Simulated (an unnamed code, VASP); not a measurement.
# RbMgF3 (Pm-3m): VASP beside the unnamed code

Aim: how closely do two programs agree when they are given the same cell, functional and k mesh? The cell is taken from a series of runs on this material, whose earlier steps may have relaxed, scaled, displaced or heated it; both programs get it as it stands.

Method: plane waves, with VASP 6.6.1 beside it; PBE, in the unnamed code.

## Step 1: Set-up

The structure is cubic, space group Pm-3m (No. 221). Conventional cell: a = 4.057 Å, b = 4.057 Å, c = 4.057 Å, α = 90.00°, β = 90.00°, γ = 90.00°. Nearest to Rb lie 12 F at 2.87 Å. Nearest to Mg lie 6 F at 2.03 Å. F has 2 Mg at 2.03 Å and 4 Rb at 2.87 Å nearest. Farther neighbours and most contacts between anions are not listed.

## Step 2: VASP: relaxation of cell and atoms, PBE

The relaxed volume is the usual yardstick between codes: in a stiff, nearly cubic crystal its relative difference is about their pressure difference at one cell divided by the bulk modulus.

Lines of VASP's logs that name or quote its potential files are left out.

INCAR

```
SYSTEM = RbMgF3
PREC     = Accurate       ! precision mode
ENCUT    = 600            ! plane-wave cutoff, eV
EDIFF    = 1E-7           ! SCF threshold, eV
ISMEAR   = -1             ! smearing method
SIGMA    = 0.01           ! smearing width, eV
LREAL    = .FALSE.        ! projectors in reciprocal space
LASPH    = .TRUE.         ! aspherical terms in the spheres
NELM     = 80             ! most SCF steps
ALGO     = Normal         ! electronic algorithm
ISIF     = 3              ! what is computed and relaxed
LWAVE    = .FALSE.        ! write WAVECAR
LCHARG   = .FALSE.        ! write CHGCAR
GGA      = PE             ! functional
IBRION   = 2              ! ionic algorithm
NSW      = 80             ! ionic steps
EDIFFG   = -0.01          ! ionic threshold
```

POSCAR

```
RbMgF3
1.0
    4.0569340000      0.0000000000      0.0000000000
    0.0000000000      4.0569340000      0.0000000000
    0.0000000000      0.0000000000      4.0569340000
Rb Mg F
1 1 3
Direct
    0.0000000000      0.0000000000      0.0000000000
    0.5000000000      0.5000000000      0.5000000000
    0.0000000000      0.5000000000      0.5000000000
    0.5000000000      0.0000000000      0.5000000000
    0.5000000000      0.5000000000      0.0000000000
```

KPOINTS

```
Automatic mesh
0
G
  7 7 7
  0 0 0
```

The projector-augmented-wave data sets are Rb_sv, Mg and F (PBE family, release 64).

Command:

```
$ mpirun -np 1 vasp_std > vasp.out
```

Numbers of over 12 decimals in the logs are rounded to 6 here.

What it wrote:

```text
[banner, memory and clock lines left out]
POSCAR found type information on POSCAR RbMgF
 POSCAR found :  3 types and       5 ions
 LDA part: xc-table for (Slater+PW92), standard interpolation
 POSCAR, INCAR and KPOINTS ok, starting setup
 FFT: planning ... GRIDC
 FFT: planning ... GRID_SOFT
 FFT: planning ... GRID
 WAVECAR not read
 entering main loop
N       E                     dE             d eps       ncg     rms          rms(c)
DAV:   1     0.220407055304E+03    0.22041E+03   -0.19239E+04   800   0.172E+03
DAV:   2    -0.158622434162E+02   -0.23627E+03   -0.22550E+03  1096   0.337E+02
DAV:   3    -0.261078085682E+02   -0.10246E+02   -0.10221E+02   964   0.731E+01
DAV:   4    -0.263748518870E+02   -0.26704E+00   -0.26687E+00  1196   0.101E+01
DAV:   5    -0.263770243680E+02   -0.21725E-02   -0.21724E-02   940   0.917E-01    0.933E+00
DAV:   6    -0.240748623803E+02    0.23022E+01   -0.96092E+00   888   0.273E+01    0.469E+00
DAV:   7    -0.240981452318E+02   -0.23283E-01   -0.58572E-01  1032   0.509E+00    0.250E+00
DAV:   8    -0.240976263847E+02    0.51885E-03   -0.74347E-02   904   0.280E+00    0.561E-01
DAV:   9    -0.240973825081E+02    0.24388E-03   -0.18910E-02   936   0.107E+00    0.121E-01
DAV:  10    -0.240978447445E+02   -0.46224E-03   -0.10774E-03  1076   0.249E-01    0.347E-02
DAV:  11    -0.240978453547E+02   -0.61017E-06   -0.38081E-05  1040   0.476E-02    0.235E-02
DAV:  12    -0.240978472692E+02   -0.19145E-05   -0.44550E-06   960   0.182E-02    0.300E-03
DAV:  13    -0.240978475997E+02   -0.33044E-06   -0.85120E-07   960   0.764E-03    0.116E-03
DAV:  14    -0.240978476503E+02   -0.50637E-07   -0.25722E-08   604   0.145E-03
   1 F= -.24097848E+02 E0= -.24097848E+02  d E =-.240978E+02
       N       E                     dE             d eps       ncg     rms          rms(c)
DAV:   1    -0.246375380001E+02   -0.53969E+00   -0.96665E+00   800   0.267E+01    0.558E+00
DAV:   2    -0.241586329542E+02    0.47891E+00   -0.22495E+00   832   0.113E+01    0.890E-01
DAV:   3    -0.241361105688E+02    0.22522E-01   -0.36743E-02   880   0.153E+00    0.479E-01
DAV:   4    -0.241299299552E+02    0.61806E-02   -0.30689E-02  1044   0.972E-01    0.172E-01
DAV:   5    -0.241300443035E+02   -0.11435E-03   -0.13534E-03  1016   0.236E-01    0.748E-02
DAV:   6    -0.241300826788E+02   -0.38375E-04   -0.24086E-04  1036   0.157E-01    0.329E-02
DAV:   7    -0.241300840791E+02   -0.14003E-05   -0.27260E-05  1124   0.346E-02    0.185E-02
DAV:   8    -0.241300799286E+02    0.41505E-05   -0.60463E-06  1160   0.165E-02    0.145E-02
DAV:   9    -0.241300825591E+02   -0.26305E-05   -0.11498E-06  1008   0.874E-03    0.165E-03
DAV:  10    -0.241300825617E+02   -0.25989E-08   -0.11466E-08   568   0.865E-04
   2 F= -.24130083E+02 E0= -.24130083E+02  d E =-.322349E-01
       N       E                     dE             d eps       ncg     rms          rms(c)
DAV:   1    -0.241433534613E+02   -0.13271E-01   -0.24042E-01   800   0.422E+00    0.886E-01
DAV:   2    -0.241313553252E+02    0.11998E-01   -0.57662E-02   832   0.180E+00    0.142E-01
DAV:   3    -0.241307980988E+02    0.55723E-03   -0.95154E-04   880   0.254E-01    0.764E-02
DAV:   4    -0.241306438422E+02    0.15426E-03   -0.78498E-04  1044   0.157E-01    0.276E-02
DAV:   5    -0.241306438809E+02   -0.38719E-07   -0.34585E-05  1040   0.388E-02    0.118E-02
DAV:   6    -0.241306419803E+02    0.19006E-05   -0.58248E-06  1040   0.244E-02    0.530E-03
DAV:   7    -0.241306416341E+02    0.34621E-06   -0.70183E-07  1084   0.570E-03    0.300E-03
DAV:   8    -0.241306412814E+02    0.35271E-06   -0.10707E-07   532   0.255E-03    0.208E-03
DAV:   9    -0.241306416095E+02   -0.32817E-06   -0.55633E-08   484   0.187E-03    0.357E-04
DAV:  10    -0.241306416187E+02   -0.91622E-08   -0.96504E-09   464   0.542E-04
   3 F= -.24130642E+02 E0= -.24130642E+02  d E =-.327940E-01
[... lines that VASP prints between these steps are left out, but for these:]
 reached required accuracy - stopping structural energy minimisation
```

From OUTCAR (step 2):

```text
 ion  position               nearest neighbor table
   1  0.000  0.000  0.000-   3 2.87   4 2.87   5 2.87   3 2.87   4 2.87   3 2.87   5 2.87   3 2.87
                             4 2.87   5 2.87   4 2.87   5 2.87   2 3.51   2 3.51   2 3.51   2 3.51
   2  0.500  0.500  0.500-   3 2.03   4 2.03   5 2.03   5 2.03   4 2.03   3 2.03   1 3.51   1 3.51
                             1 3.51   1 3.51   1 3.51   1 3.51   1 3.51   1 3.51
   3  0.000  0.500  0.500-   2 2.03   2 2.03   1 2.87   1 2.87   1 2.87   1 2.87
   4  0.500  0.000  0.500-   2 2.03   2 2.03   1 2.87   1 2.87   1 2.87   1 2.87
   5  0.500  0.500  0.000-   2 2.03   2 2.03   1 2.87   1 2.87   1 2.87   1 2.87

----------------------------------------------------------------------------------------

  volume of cell :      66.7719

  direct lattice vectors                    reciprocal lattice vectors
     4.056934000  0.000000000  0.000000000     0.246491562  0.000000000  0.000000000
     0.000000000  4.056934000  0.000000000     0.000000000  0.246491562  0.000000000
     0.000000000  0.000000000  4.056934000     0.000000000  0.000000000  0.246491562

 Following reciprocal coordinates:
            Coordinates               Weight
  0.000000  0.000000  0.000000      1.000000
  0.142857  0.000000  0.000000      6.000000
  0.285714  0.000000  0.000000      6.000000
  0.428571  0.000000  0.000000      6.000000
  0.142857  0.142857  0.000000     12.000000
  0.285714  0.142857  0.000000     24.000000
  0.428571  0.142857  0.000000     24.000000
  0.285714  0.285714  0.000000     12.000000
  0.428571  0.285714  0.000000     24.000000
  0.428571  0.428571  0.000000     12.000000
  0.142857  0.142857  0.142857      8.000000
  0.285714  0.142857  0.142857     24.000000
  0.428571  0.142857  0.142857     24.000000
[...]
1     -23.8846      2.00000
      2     -21.4662      2.00000
      3     -21.0946      2.00000
      4     -21.0946      2.00000
      5      -8.0574      2.00000
      6      -8.0574      2.00000
      7      -7.9243      2.00000
      8      -4.1286      2.00000
      9      -3.6081      2.00000
     10      -3.6081      2.00000
     11      -2.5074      2.00000
     12      -2.4712      2.00000
     13      -2.4712      2.00000
     14      -2.1803      2.00000
     15      -1.9716      2.00000
     16      -1.9716      2.00000
     17       6.2025      0.00000
     18       8.6709      0.00000
     19       8.6709      0.00000
     20      10.6771      0.00000

 k-point    12 :       0.2857    0.1429    0.1429
  band No.  band energies     occupation
      1     -23.8538      2.00000
      2     -21.4427      2.00000
      3     -21.1447      2.00000
      4     -21.0912      2.00000
      5      -8.0918      2.00000
      6      -8.0296      2.00000
      7      -7.8940      2.00000
      8      -4.2823      2.00000
      9      -3.6032      2.00000
     10      -3.4037      2.00000
     11      -2.8506      2.00000
     12      -2.6027      2.00000
     13      -2.4777      2.00000
     14      -2.1541      2.00000
     15      -2.0463      2.00000
     16      -2.0261      2.00000
     17       6.9761      0.00000
     18       9.0570      0.00000
     19       9.1724      0.00000
     20      10.6016      0.00000

 k-point    13 :       0.4286    0.1429    0.1429
  band No.  band energies     occupation
      1     -23.8285      2.00000
      2     -21.4195      2.00000
      3     -21.1900      2.00000
      4     -21.0885      2.00000
      5      -8.0923      2.00000
      6      -8.0069      2.00000
      7      -7.9000      2.00000
      8      -4.3413      2.00000
      9      -3.6053      2.00000
     10      -3.2860      2.00000
     11      -3.1014      2.00000
     12      -2.6631      2.00000
     13      -2.4135      2.00000
     14      -2.1706      2.00000
     15      -2.1693      2.00000
     16      -2.1091      2.00000
     17       7.9794      0.00000
     18       8.9207      0.00000
     19       9.4733      0.00000
     20      10.4438      0.00000

 k-point    14 :       0.2857    0.2857    0.1429
  band No.  band energies     occupation
      1     -23.8290      2.00000
      2     -21.4057      2.00000
      3     -21.1639      2.00000
      4     -21.1193      2.00000
      5      -8.1458      2.00000
      6      -8.0717      2.00000
      7      -7.8956      2.00000
      8      -4.4926      2.00000
      9      -3.4876      2.00000
     10      -3.1887      2.00000
     11      -3.0915      2.00000
     12      -2.6208      2.00000
     13      -2.5948      2.00000
     14      -2.1147      2.00000
     15      -2.0986      2.00000
     16      -1.9409      2.00000
     17       7.5571      0.00000
     18       9.2953      0.00000
     19       9.6659      0.00000
     20      10.4293      0.00000

------------------------ aborting loop because EDIFF is reached ----------------------------------------

  FORCE on cell =-STRESS in cart. coord.  units (eV):
  Direction    XX          YY          ZZ          XY          YZ          ZX
  --------------------------------------------------------------------------------------
  augment    53.39868    53.39868    53.39868     0.00000    -0.00000     0.00000
  -------------------------------------------------------------------------------------
  Total       -0.0037833     -0.0037833     -0.0037833     -0.0000000      0.0000000     -0.0000000
  in kB       -0.0865902     -0.0865902     -0.0865902     -0.0000000      0.0000000     -0.0000000
  external PRESSURE =      -0.0865902 kB  Pullay stress =       0.0000000 kB

 VOLUME and BASIS-vectors are now :
 -----------------------------------------------------------------------------
  energy-cutoff  :      600.00
  volume of cell :       70.00
      direct lattice vectors                 reciprocal lattice vectors
     4.121334528 -0.000000000  0.000000000     0.242639852  0.000000000  0.000000000
    -0.000000000  4.121334528 -0.000000000     0.000000000  0.242639852  0.000000000
    -0.000000000 -0.000000000  4.121334528    -0.000000000  0.000000000  0.242639852

 POSITION                                       TOTAL-FORCE (eV/Angst)
 -----------------------------------------------------------------------------------
      0.00000      0.00000      0.00000        -0.000000     -0.000000      0.000000
      2.06067      2.06067      2.06067         0.000000     -0.000000      0.000000
     -0.00000      2.06067      2.06067         0.000000     -0.000000      0.000000
      2.06067     -0.00000      2.06067        -0.000000      0.000000      0.000000
      2.06067      2.06067     -0.00000        -0.000000     -0.000000      0.000000
 -----------------------------------------------------------------------------------
    total drift:                                0.000000     -0.000000     -0.000000

  FREE ENERGIE OF THE ION-ELECTRON SYSTEM (eV)
  ---------------------------------------------------
  free  energy   TOTEN  =       -24.1306416187 eV

  energy  without entropy=      -24.1306416187  energy(sigma->0) =      -24.13064162

 reached required accuracy - stopping structural energy minimisation

[... 6 further parts left out ...]
```

CONTCAR:

```
RbMgF3
   1.00000000000000
     4.1213345284969725   -0.0000000000000000    0.0000000000000000
    -0.0000000000000000    4.1213345284969725   -0.0000000000000000
    -0.0000000000000000   -0.0000000000000000    4.1213345284969725
  Rb              Mg              F
     1     1     3
Direct
     0.0000000000000000    0.0000000000000000    0.0000000000000000
     0.5000000000000000    0.5000000000000000    0.5000000000000000
     0.0000000000000000    0.5000000000000000    0.5000000000000000
     0.5000000000000000    0.0000000000000000    0.5000000000000000
     0.5000000000000000    0.5000000000000000    0.0000000000000000
```

[end of part 1 of 2]

[Lines on the potential files, build, host, timing and source positions are cut from VASP's logs without a mark.]

[Logs are printed without paths, hosts, clocks, repeated set-up lines and the standing remarks that a program may print on its own settings, such as how far it seeks lower states.]

[Hosts, paths, dates, database ids (printed as entryN), source tags and the programs' standing remarks are cut or masked in the printed files.]

[VASP runs that did not converge can be left out without a line of their own.]
